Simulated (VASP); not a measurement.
# Ni3Pt: free energy less that at the narrowest width against gaussian width σ, fitted and tested on a withheld row

System: Ni3Pt, 3 Ni and 1 Pt in the cell. From the study “Ni3Pt: convergence with the smearing and plane-wave cutoff”.

Method: convergence of r2SCAN results with the smearing; plane waves and PAW (VASP 6.6.1).

One cell and one 7×7×7 mesh.

The table, with one value held back:

```
Gaussian width σ (eV)  free energy less that at the narrowest width (meV/atom)
                 0.01                                                     0.00
                 0.05                                                    -1.26
                  0.1                                                    -4.83
                  0.2                                                        ?
                  0.5                                                   -79.92
```

**Question.** What free energy less that at the narrowest width should the row at gaussian width σ = 0.2 eV hold? Fit a suitable law to the other rows.

**Law.** In a metal whose density of states N is smooth at the Fermi level, smearing lowers the free energy by N σ²/4; the slope and curvature of N add a term in σ⁴, so the fit is a parabola in s = σ². In symbols, F = c0 + c1 s + c2 s², with free energy less that at the narrowest width in meV/atom.

**Fit.** Least squares on 4 rows gives c0 = 0.013936, c1 = -492.48 and c2 = 690.976.

```
Gaussian width σ (eV)         s  computed      fit  computed − fit
                 0.01  1.000e-4      0.00   -0.035           0.035
                 0.05    0.0025     -1.26   -1.213          -0.047
                  0.1      0.01     -4.83   -4.842           0.012
                  0.5      0.25    -79.92  -79.920           0.000
```

The linear term gives N = 2 states per eV and atom, an average over the width; on a finite mesh the narrowest widths see single levels, not a smooth N.

**Prediction.** At gaussian width σ = 0.2 eV, s = 0.04, so the law predicts -18.580 meV/atom. The computed value is -15.52 meV/atom, 3.060 above the prediction. The row lies between fitted rows, so this is an interpolation.

So the prediction fails: the law follows the fitted rows but not this one.

Measured cost of this study's runs, whether or not they are used above (VASP, SCF, r2SCAN, spin-polarised, Ni3Pt, 4 atoms, k-mesh 7×7×7, cutoff 400 eV): 11 runs, 2.9 to 8.7 min each, on 4 MPI ranks of Intel Xeon Platinum 8559C (Emerald Rapids), shared host.

[Lines on the potential files, build, host, timing and source positions are cut from VASP's logs without a mark.]

[Logs are printed without paths, hosts, clocks, repeated set-up lines and the standing remarks that a program may print on its own settings, such as how far it seeks lower states.]

[Hosts, paths, dates, database ids (printed as entryN), source tags and the programs' standing remarks are cut or masked in the printed files.]

[A measured line is paired with the nearest computed mode of its activity, which favours agreement.]

[In band tables of VASP the shares of atoms and orbitals are scaled to a sum of 1 inside the atoms' spheres.]
